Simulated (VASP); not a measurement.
ZrTiN2, 4 atoms in the cell. It takes space group P4/mmm (No. 123, tetragonal). The conventional cell has a = 3.190 Å, b = 3.190 Å, c = 4.372 Å, α = 90.00°, β = 90.00°, γ = 90.00°. Zr (site symmetry 4/mmm) is surrounded by 6 N at 2.19 to 2.26 Å. Around Ti (site symmetry 4/mmm) lie 6 N at 2.19 to 2.26 Å. N (site symmetry 4/mmm) has 2 Zr at 2.19 Å and 4 Ti at 2.26 Å as nearest neighbours. Around N (site symmetry 4/mmm) lie 2 Ti at 2.19 Å and 4 Zr at 2.26 Å. The cell comes from a database or a generator and needn't be the stable form of this composition.

```yaml
Program: VASP 6.6.1
Task: single point
Functional: PBE
Potentials_or_basis: VASP PAW PBE potentials, release 64 (Zr_sv, Ti_sv, N)
Cutoff: 520 eV
k_mesh: 7 × 7 × 5
Occupations: fermi-dirac, width 0.15 eV
Spin: no spin polarisation
Dipole_correction: no
Further_INCAR_settings: ALGO = Normal; EDIFF = 1e-07; NBANDS = 25
```

Potentials or basis: VASP PAW PBE potentials, release 64 (Zr_sv, Ti_sv, N).

Launch:

```console
$ cat potpaw_PBE.64/Zr_sv/POTCAR potpaw_PBE.64/Ti_sv/POTCAR potpaw_PBE.64/N/POTCAR > POTCAR
$ mpirun -np 1 vasp_std > vasp.out
```

Hardware: 1 thread of Intel(R) Xeon(R) 6975P-C (Granite Rapids), with other jobs on the host.

Problem. Estimate the wall time of this run.

Solution. It took 14 s on 1 thread of Intel(R) Xeon(R) 6975P-C (Granite Rapids), with other jobs on the host, peak memory 0.17 GiB. Counts: scf iterations 18, k points 30.
